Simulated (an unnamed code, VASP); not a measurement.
**TePd: VASP beside the unnamed code**

Wanted: the spread between two codes on one cell, functional and k mesh. The cell is taken from a series of VASP runs on this material, whose earlier steps may have relaxed, scaled or displaced it; both programs get it as it stands.

Main program and level: unnamed code; plane waves, with VASP 6.6.1 beside it; relaxation of cell and atoms at PBE and relaxation of cell and atoms at PBEsol, spin-orbit coupling.

## 1. The structure

It takes space group P6_3/mmc (No. 194, hexagonal). Conventional cell: a = 4.212 Å, b = 4.212 Å, c = 5.729 Å, α = 90.00°, β = 90.00°, γ = 120.00°. Te has 6 Pd at 2.82 Å nearest. Pd has 6 Te at 2.82 Å and 2 Pd at 2.86 Å nearest. Farther neighbours and most contacts between anions are not listed.

Structure file:

```xyz
4
Lattice="4.2124 0.0000 0.0000 -2.1062 3.6481 0.0000 0.0000 0.0000 5.7293" Properties=species:S:1:pos:R:3 pbc="T T T"
Te    2.1062    1.2160    4.2970
Te    0.0000    2.4321    1.4323
Pd    0.0000    0.0000    2.8647
Pd    0.0000    0.0000    0.0000
```

## 2. VASP: relaxation of cell and atoms, PBE

The relaxed volume is the usual yardstick between codes: its relative difference is about their pressure difference at one cell divided by the bulk modulus.

Lines of VASP's logs that name or quote its potential files are left out.

File INCAR:

```
SYSTEM = TePd
PREC = Accurate
ENCUT = 450
EDIFF = 1E-06
NELM = 100
ISMEAR = 1
SIGMA = 0.15
LREAL = .FALSE.
ALGO = Normal
GGA = PE
NBANDS = 22
LORBIT = 11
LWAVE = .FALSE.
LCHARG = .FALSE.
KPAR = 4
IBRION = 2
NSW = 50
ISIF = 3
EDIFFG = -0.01
```

File POSCAR:

```
TePd
1.0
    4.2124404750      0.0000000000      0.0000000000
   -2.1062202375      3.6480804633      0.0000000000
    0.0000000000      0.0000000000      5.7293163900
Te Pd
2 2
Direct
    0.6666666667      0.3333333333      0.7500000000
    0.3333333333      0.6666666667      0.2500000000
    0.0000000000      0.0000000000      0.5000000000
    0.0000000000      0.0000000000      0.0000000000
```

File KPOINTS:

```
Automatic mesh
0
Gamma
10 10 6
0 0 0
```

Potentials, in the order of the species: Te and Pd (PBE family, release 64).

Launch:

```sh
$ mpirun -np 4 vasp_std
```

Numbers of over 12 decimals in the logs are rounded to 6 here.

What it wrote:

```text
[banner, memory and clock lines left out]
running    4 mpi-ranks, on    1 nodes
 distrk:  each k-point on    1 cores,    4 groups
 distr:  one band on    1 cores,    1 groups

 POSCAR found type information on POSCAR TePd
 POSCAR found :  2 types and       4 ions
 LDA part: xc-table for (Slater+PW92), standard interpolation
 POSCAR, INCAR and KPOINTS ok, starting setup
 FFT: planning ... GRIDC
 FFT: planning ... GRID_SOFT
 FFT: planning ... GRID
 WAVECAR not read
 entering main loop
       N       E                     dE             d eps       ncg     rms          rms(c)
DAV:   1     0.158218087033E+03    0.15822E+03   -0.12729E+04  2472   0.113E+03
DAV:   2    -0.114686051338E+02   -0.16969E+03   -0.15884E+03  2834   0.241E+02
DAV:   3    -0.182274207000E+02   -0.67588E+01   -0.65643E+01  2972   0.473E+01
DAV:   4    -0.183318080401E+02   -0.10439E+00   -0.10433E+00  2946   0.632E+00
DAV:   5    -0.183336464370E+02   -0.18384E-02   -0.18383E-02  2976   0.803E-01    0.138E+01
DAV:   6    -0.181862267687E+02    0.14742E+00   -0.29852E-01  2644   0.496E+00    0.819E+00
DAV:   7    -0.181605757247E+02    0.25651E-01   -0.17050E-01  2604   0.338E+00    0.159E+00
DAV:   8    -0.181387944723E+02    0.21781E-01   -0.97563E-02  2554   0.319E+00    0.995E-01
DAV:   9    -0.181390234707E+02   -0.22900E-03   -0.40631E-03  2912   0.357E-01    0.743E-01
DAV:  10    -0.181384631621E+02    0.56031E-03   -0.54994E-03  2644   0.607E-01    0.270E-01
DAV:  11    -0.181382593332E+02    0.20383E-03   -0.32793E-04  2890   0.195E-01    0.220E-01
DAV:  12    -0.181382485491E+02    0.10784E-04   -0.71915E-05  2722   0.480E-02    0.825E-02
DAV:  13    -0.181382431365E+02    0.54126E-05   -0.72315E-06  2884   0.188E-02    0.288E-02
DAV:  14    -0.181382397122E+02    0.34243E-05   -0.71192E-06  2662   0.243E-02    0.659E-03
DAV:  15    -0.181382395878E+02    0.12435E-06   -0.10371E-06  1376   0.653E-03
   1 F= -.18138240E+02 E0= -.18137376E+02  d E =-.181382E+02
 curvature:   0.00 expect dE= 0.000E+00 dE for cont linesearch  0.000E+00
 trial: gam= 0.00000 g(F)=  0.682E-48 g(S)=  0.780E-04 ort = 0.000E+00 (trialstep = 0.100E+01)
 search vector abs. value=  0.780E-04
 bond charge predicted
       N       E                     dE             d eps       ncg     rms          rms(c)
DAV:   1    -0.181391638163E+02   -0.92410E-03   -0.14553E-02  2524   0.105E+00    0.212E-01
DAV:   2    -0.181384589834E+02    0.70483E-03   -0.47516E-03  2578   0.706E-01    0.106E-01
DAV:   3    -0.181382605491E+02    0.19843E-03   -0.44715E-04  2572   0.230E-01    0.445E-02
DAV:   4    -0.181382400007E+02    0.20548E-04   -0.52258E-05  2626   0.330E-02    0.187E-02
DAV:   5    -0.181382324092E+02    0.75915E-05   -0.18334E-05  2784   0.278E-02    0.163E-02
DAV:   6    -0.181382316477E+02    0.76148E-06   -0.13686E-06  1550   0.106E-02
   2 F= -.18138232E+02 E0= -.18137379E+02  d E =0.794016E-05
 trial-energy change:    0.000008  1 .order   -0.000007   -0.000078    0.000063
 step:   0.3970(harm=  0.5512)  dis= 0.00000  next Energy=   -18.138254 (dE=-0.145E-04)
 reached required accuracy - stopping structural energy minimisation
```

Hardware: 4 MPI ranks of AMD EPYC 7R43 (Zen 3), shared host.

From OUTCAR (step 2):

```text
ion  position               nearest neighbor table
   1  0.667  0.333  0.750-   3 2.82   4 2.82   3 2.82   4 2.82   3 2.82   4 2.82
   2  0.333  0.667  0.250-   3 2.82   4 2.82   3 2.82   4 2.82   3 2.82   4 2.82
   3  0.000  0.000  0.500-   1 2.82   2 2.82   1 2.82   2 2.82   1 2.82   2 2.82   4 2.86   4 2.86

  LATTYP: Found a hexagonal cell.
 ALAT       =     4.2124404750
 C/A-ratio  =     1.3600943263

 Subroutine GETGRP returns: Found 24 space group operations
 (whereof 12 operations were pure point group operations)

The static configuration has the point symmetry D_3d.
 The point group associated with its full space group is D_6h.

 Found     56 irreducible k-points:

   k-points           NKPTS =     56   k-points in BZ     NKDIM =     56   number of bands    NBANDS=     22

   dimension x,y,z NGX =    30 NGY =   30 NGZ =   40
   dimension x,y,z NGXF=    60 NGYF=   60 NGZF=   80

   ENCUT  =  450.0 eV  33.07 Ry    5.75 a.u.   7.29  7.29  9.91*2*pi/ulx,y,z

   NELECT =      32.0000    total number of electrons

 k-points in reciprocal lattice and weights: Automatic mesh
   0.00000000  0.00000000  0.00000000       0.002
   0.10000000 -0.00000000  0.00000000       0.010
   0.20000000 -0.00000000  0.00000000       0.010
   0.30000000 -0.00000000  0.00000000       0.010
   0.40000000 -0.00000000  0.00000000       0.010
   0.50000000 -0.00000000  0.00000000       0.005
   0.10000000  0.10000000  0.00000000       0.010
   0.20000000  0.10000000  0.00000000       0.020
   0.30000000  0.10000000  0.00000000       0.020
[...]
0.40000000  0.20000000  0.50000000       0.010
   0.30000000  0.30000000  0.50000000       0.010

 average (electrostatic) potential at core
       1 -86.6428       2 -86.6428       3 -72.1152       4 -72.1152

 E-fermi :   8.5580

 k-point     1 :       0.0000    0.0000    0.0000
  band No.  band energies     occupation
    ...
     11       6.5678      2.00000
     12       6.5678      2.00000
     13       7.5405      2.00000
     14       7.5405      2.00000
     15       8.3511      2.06500
     16       9.0396     -0.00005
     17      10.2587     -0.00000
     18      10.2587     -0.00000
     19      11.0309     -0.00000
     20      11.6525      0.00000
    ...

 k-point     2 :       0.1000   -0.0000    0.0000
  band No.  band energies     occupation
    ...
     11       6.5487      2.00000
     12       6.5678      2.00000
     13       7.0481      2.00000
     14       7.4555      2.00000
     15       8.2956      2.03289
     16       9.1837     -0.00000
     17       9.6302     -0.00000
     18      10.2072     -0.00000
     19      11.7255      0.00000
     20      12.3044      0.00000
    ...

 k-point     3 :       0.2000   -0.0000    0.0000
  band No.  band energies     occupation
    ...
     11       6.3782      2.00000
     12       6.5111      2.00000
     13       6.5687      2.00000
     14       7.1489      2.00000
     15       8.0979      2.00013
     16       8.7681     -0.06349
     17       9.4318     -0.00000
     18      10.2298     -0.00000
     19      12.2762      0.00000
     20      13.2832      0.00000
    ...

  Total       -0.0387594     -0.0387594     -0.0360297      0.0000000      0.0000000      0.0000000
  in kB       -0.7041387     -0.7041387     -0.6545483      0.0000000      0.0000000      0.0000000
  external PRESSURE =      -0.6876086 kB  Pullay stress =       0.0000000 kB

  energy-cutoff  :      450.00
  volume of cell :       88.19
      direct lattice vectors                 reciprocal lattice vectors
     4.214746187 -0.000000000  0.000000000     0.237262211  0.136983401  0.000000000
    -2.107373094  3.650077269 -0.000000000     0.000000000  0.273966803  0.000000000
     0.000000000 -0.000000000  5.732663075     0.000000000  0.000000000  0.174438998

 POSITION                                       TOTAL-FORCE (eV/Angst)
 -----------------------------------------------------------------------------------
      2.10737      1.21669      4.29950         0.000000     -0.000000      0.000000
     -0.00000      2.43338      1.43317        -0.000000      0.000000      0.000000
      0.00000     -0.00000      2.86633         0.000000      0.000000      0.000000
      0.00000      0.00000     -0.00000         0.000000      0.000000      0.000000
 -----------------------------------------------------------------------------------
    total drift:                               -0.000000      0.000000     -0.000000

  FREE ENERGIE OF THE ION-ELECTRON SYSTEM (eV)
  ---------------------------------------------------
  free  energy   TOTEN  =       -18.1382316477 eV

  energy  without entropy=      -18.1356729621  energy(sigma->0) =      -18.13737875

 reached required accuracy - stopping structural energy minimisation

 total charge
# of ion       s       p       d       tot
------------------------------------------
    1        1.401   1.815   0.069   3.285
    2        1.401   1.815   0.069   3.285
    3        0.410   0.426   8.592   9.427
    4        0.410   0.426   8.592   9.427
--------------------------------------------------
tot          3.622   4.481  17.322  25.424

[... 3 further parts left out ...]
```

## 3. The unnamed code: relaxation of cell and atoms, PBE

The unnamed code runs on its default PAW (the set named soft_2) files.

The same cell, functional, mesh and smearing now go to the unnamed code, which takes its cutoff from its data sets.

File input.yaml:

```yaml
crystal:
  lattice:
    - [4.212440475, 0.0, 0.0]
    - [-2.1062202375, 3.6480804633, 0.0]
    - [0.0, 0.0, 5.72931639]
  atoms:
    - { symbol: Te, position: [0.6666666667, 0.3333333333, 0.75] }
    - { symbol: Te, position: [0.3333333333, 0.6666666667, 0.25] }
    - { symbol: Pd, position: [0.0, 0.0, 0.5] }
    - { symbol: Pd, position: [0.0, 0.0, 0.0] }
hamiltonian:
  xc: pbe
  pseudopotentials: { kind: paw }
kpoints:
  mp_grid: { grid: [10, 10, 6] }
scf:
  occupations: { method: methfessel_paxton, width: 0.15 }
relax:
  f_tol: 0.01
  max_steps: 60
  cell: { stress_tol: 0.05 }
output:
  forces: true
  stress: true
  write_density: true
  write_potential: true
  elf: true
  volumetric_format: npy
```

Launch:

```sh
$ dft run input.yaml --threads 4 --pin off --max-ram 9216MiB --backend cpu --events-out ev --progress --plain --runs-dir out
```

What it wrote:

```text
Engine: dft, aarch64-unknown-linux-gnu
Pseudopotentials: kind: paw
Pseudopotential: Te, paw, valence charge 16, recommended cutoff 420 eV (normal), Te.paw
Pseudopotential: Pd, paw, valence charge 18, recommended cutoff 420 eV (normal), Pd.paw
Functional definition: PBE
  parameter kappa = 0.804
  parameter beta = 0.066725
  exchange = pbe_x(kappa = kappa, mu = beta*pi^2/3)
  correlation = pbe_c(beta = beta)
Crystal: 4 atoms, lattice volume = 88.044 Å³
Basis set: ecut = 420 eV, 1693 PW (Γ), exchange–correlation on 60×60×80 points (8 copies of the dense FFT grid, shifted against one another)
Bands: 41, of which v1, the nominal top of the filled ones, is band 34 counted from 1 (33 counted from 0)
Symmetry: 24 space group operations
Space group: P63/mmc (ITA 194), of the structure as read, at distance tolerance 4.4e-5 Å
k-points: 56 of 600
Non-local potential: Te, projectors of the file, l = 0: 2, l = 1: 2, l = 2: 2, l = 3: 2
Non-local potential: Pd, projectors of the file, l = 0: 2, l = 1: 2, l = 2: 2, l = 3: 1
PAW form: soft (Blöchl's): semilocal exchange-correlation on the pseudo side does not see the compensation charge
PAW one-centre angular grid: Te, 590 points (default); XC on 64 Gauss nodes
PAW one-centre angular grid: Pd, 590 points (default); XC on 64 Gauss nodes
Initial density: superposition of atomic densities (neutral atoms: chi_scale 0, normalization atom), corrected by the library's trained network
Initial wavefunctions: pseudopotential atomic-orbital guess
Functional: x = pbe(κ = 0.804, μ = 0.219515), c = pbe(β = 0.066725)
SCF iter   1: F=—  HF=-27907.014336 eV  |F-HF|=—  |Δ(HF+E_count)|=         —  Δρ=2.48e-3  dr2=3.60e-3  ethr=1.77e-3  ⟨swp⟩=7.1  Hψ=9351  notcnv=0
preconditioner: auto → LDOS  [insulator: Δε(μ)=0.118 eV  Ē_g=8.442 eV  σ=0.150 eV  W_gap=0.57  n_scr=22 (ndim 8)  ℏωp=22.4 eV  f_vac=0.024  D(μ)=2.61/eV (n_scr^D=22)  ε∞_Penn≈8.0  β→1.0]
SCF iter   2: F=—  HF=-27907.014950 eV  |F-HF|=—  |Δ(HF+E_count)|=   6.14e-4  S|Δr|=    0.00e0  Δρ=7.52e-4  dr2=3.19e-4  ethr=5.29e-6  ⟨swp⟩=2.3  Hψ=4569  notcnv=0
SCF iter   3: F=—  HF=-27907.014919 eV  |F-HF|=—  |Δ(HF+E_count)|=   3.08e-5  S|Δr|=    0.00e0  Δρ=3.15e-4  dr2=7.74e-5  ethr=4.69e-7  ⟨swp⟩=2.0  Hψ=4103  notcnv=0
SCF iter   4: F=—  HF=-27907.014896 eV  |F-HF|=—  |Δ(HF+E_count)|=   2.28e-5  S|Δr|=    0.00e0  Δρ=5.91e-5  dr2=3.03e-6  ethr=1.14e-7  ⟨swp⟩=2.0  Hψ=2925  notcnv=0
SCF iter   5: F=-27907.014896 eV  HF=-27907.014896 eV  |F-HF|=1.17e-8  |Δ(HF+E_count)|=   3.87e-7  S|Δr|=    0.00e0  Δρ=8.55e-6  dr2=5.67e-8  ethr=1.47e-10  ⟨swp⟩=7.5  Hψ=15102  notcnv=0
SCF 1 converged in 5 iterations: F = -27907.014896 eV  dr2 = 5.67e-8
  greatest PAW one-centre occupation: 0.999 electrons in one spin orbital (limit 2), on the Pd atom at site 2 (counted from 0), in its partial waves of l = 0
relax step   1: F+E_penalty+E_count = -27907.01489602 eV  Δ(F+E_penalty+E_count) = +0.000e0 eV  max|allowed force component| = 3.975e-18 eV/Å  Δτ_max = 0.0000 Å  P = +0.224 GPa  Ω = 88.044 Å³  (5 SCF iters, dr2 threshold 1.00e-7 eV, accepted)
[...]
relax step   2: F+E_penalty+E_count = -27907.01455236 eV  Δ(F+E_penalty+E_count) = +3.437e-4 eV  max|allowed force component| = 4.626e-18 eV/Å  Δτ_max = 0.0000 Å  P = -0.341 GPa  Ω = 88.555 Å³  energy of the carried Pulay correction = -1.516e-4 eV  (5 SCF iters, dr2 threshold 1.26e-7 eV, rejected (line search))
[...]
relax step   3: F+E_penalty+E_count = -27907.01497554 eV  Δ(F+E_penalty+E_count) = -7.952e-5 eV  max|allowed force component| = 9.902e-18 eV/Å  Δτ_max = 0.0000 Å  P = -0.002 GPa  Ω = 88.246 Å³  energy of the carried Pulay correction = -6.000e-5 eV  (7 SCF iters, accepted)
[...]
relax step   4: F+E_penalty+E_count = -27907.01502334 eV  Δ(F+E_penalty+E_count) = -4.781e-5 eV  max|allowed force component| = 9.324e-18 eV/Å  Δτ_max = 0.0000 Å  P = -0.002 GPa  Ω = 88.246 Å³  stress off target by 2.51e-3 GPa  SCF on the basis re-selected at this cell (its energy is not comparable with the rows above)  (4 SCF iters)
basis re-selected at this cell: Δ(F+E_penalty+E_count) = -4.781e-5 eV, ΔP = -0.001 GPa vs the last step (what re-selecting the basis moved, of the pressure what is left beyond the Pulay correction that the steps carried, after the strain that the cell walked since its last selection, with what the two solves' SCF thresholds leave and, on support functions, any second-order correction that the steps lacked; it is no m [...]
SCF converged after 4 iterations
Stability not checked: this state was not tested for a lower state beside it, because cold or Methfessel-Paxton smearing, or corrected tetrahedra, fill the levels in a way that the test cannot read (fill_not_monotonic; see scf.lower_state_search)
Free energy (F): -27907.015023 eV
Harris-Foulkes:  -27907.015023 eV  (|F-HF|=0.00e0)
Internal energy: -27907.012443 eV  (E = F + TS)
E sigma→0 (E₀):  -27907.014378 eV
Entropy (-TS):   -0.002580 eV (-0.645 meV/atom)
Fermi energy:    14.073039 eV
--- Per-component energies (eV) ---
  E_band       = -867.527744
  E_kinetic    = 1390.557712
  E_local      = -6710.385846  (includes V_loc(G=0)·N_el)
  E_nonlocal   = -184.624294
  E_hartree    = 3345.313223
  E_xc         = -586.182228
  E_vxc        = -631.956464  (∫ρ·V_xc dr)
  E_paw        = -16827.209865  (= ΣΔE_a)
  E_vpaw       = -1421.745289  (= ΣTr[D̂ρ^β])
  E_aug_tail   = 0.000061  (compensation charges beyond the density's cutoff)
  E_ewald      = -8334.481206
  E_smearing   = -0.002580  (= −TS)
  E_closure    = 0.000000  (closes the sum)
  Σ components = -27907.015023   (vs F -27907.015023, Δ=0.00e0)
--- Forces (eV/Å), atoms counted from 1 ---
  atom   1  Te     0.00000000     0.00000000     0.00000000
  atom   2  Te     0.00000000    -0.00000000    -0.00000000
  atom   3  Pd     0.00000000    -0.00000000     0.00000000
  atom   4  Pd     0.00000000    -0.00000000    -0.00000000
  max |Σ_I F_I| component: 1.73e-18 eV/Å
--- Stress (GPa, compression-positive) ---
       -0.002514      -0.000000       0.000000
       -0.000000      -0.002514      -0.000000
        0.000000      -0.000000      -0.001582
  P = ⅓ Tr σ = -0.0022 GPa (-0.022 kbar)
--- Band table (eV; the first three rows and the last of 56) ---
  k-point 0: bands = [... 30 lower, 13.0539, 13.0539, 13.8603, 14.5526, 15.7750, 15.7750, 16.5537, 17.1612, ... 3 higher]
  k-point 1: bands = [... 30 lower, 13.4840, 13.4840, 13.5037, 13.8935, 15.6861, 15.6861, 16.9108, 17.7290, ... 3 higher]
  k-point 2: bands = [... 30 lower, 12.7984, 12.8054, 14.2205, 14.2205, 15.4028, 15.4028, 17.7028, 18.5155, ... 3 higher]
  k-point 55: bands = [... 30 lower, 11.8561, 11.8561, 12.3282, 12.3282, 15.9929, 15.9929, 19.1080, 19.1080, ... 3 higher]
--- Relaxed structure (3 steps of the walk, 2 accepted, 1 SCFs on fresh bases) ---
  F+E_penalty+E_count = -27907.01502334 eV   max|allowed force component| = 9.324e-18 eV/Å   (the final SCF, on the basis selected at the relaxed cell)
  cell:  # Å, volume = 88.2462 Å³
    - [4.215549, 0, 0]
    - [-2.107775, 3.650773, 1.0487456133102366e-19]
    - [0, 1.647056717016677e-19, 5.733989]
  atoms:
    - { symbol: Te, position: [0.666667, 0.333333, 0.750000] }
    - { symbol: Te, position: [0.333333, 0.666667, 0.25] }
    - { symbol: Pd, position: [0, 0, 0.5] }
    - { symbol: Pd, position: [0, 0, 0] }
```

The job ended after 11 s (4 threads of Arm Neoverse V1, shared host; peak memory 0.51 GiB).

## 4. Comparison

Known differences besides the potentials themselves: both relaxations stop at a tolerance, which leaves soft axes loose, and VASP keeps its plane-wave basis; the data sets hold 68 valence electrons in the unnamed code (default PAW (the set named soft_2) files) and 32 in VASP; the cutoff is 420 eV in the unnamed code and 450 eV in VASP; VASP leaves aspherical gradient terms in its spheres out (LASPH is not set), the unnamed code keeps them; the unnamed code adds a Pulay correction to the stress that steers its cell, VASP none. Total energies have different zeros and are not compared.

Compared:

```csv
quantity,unnamed code,VASP,difference
volume (Å³),88.25,88.19,+0.06 %
"edge a after relaxation, in the typed setting (Å)",4.215,4.215,+0.02 %
"edge c after relaxation, in the typed setting (Å)",5.734,5.733,+0.02 %
```

The walks stopped with 0.00 GPa left in the unnamed code and -0.07 GPa in VASP; each walk ends within a tolerance, so the volume difference is uncertain by about these residues over the bulk modulus, most in soft cells.

[end of part 1 of 2]

[Lines on the potential files, build, host, timing and source positions are cut from VASP's logs without a mark.]

[Logs are printed without paths, hosts, clocks, repeated set-up lines and the standing remarks that a program may print on its own settings, such as how far it seeks lower states.]

[Hosts, paths, dates, database ids (printed as entryN), source tags and the programs' standing remarks are cut or masked in the printed files.]
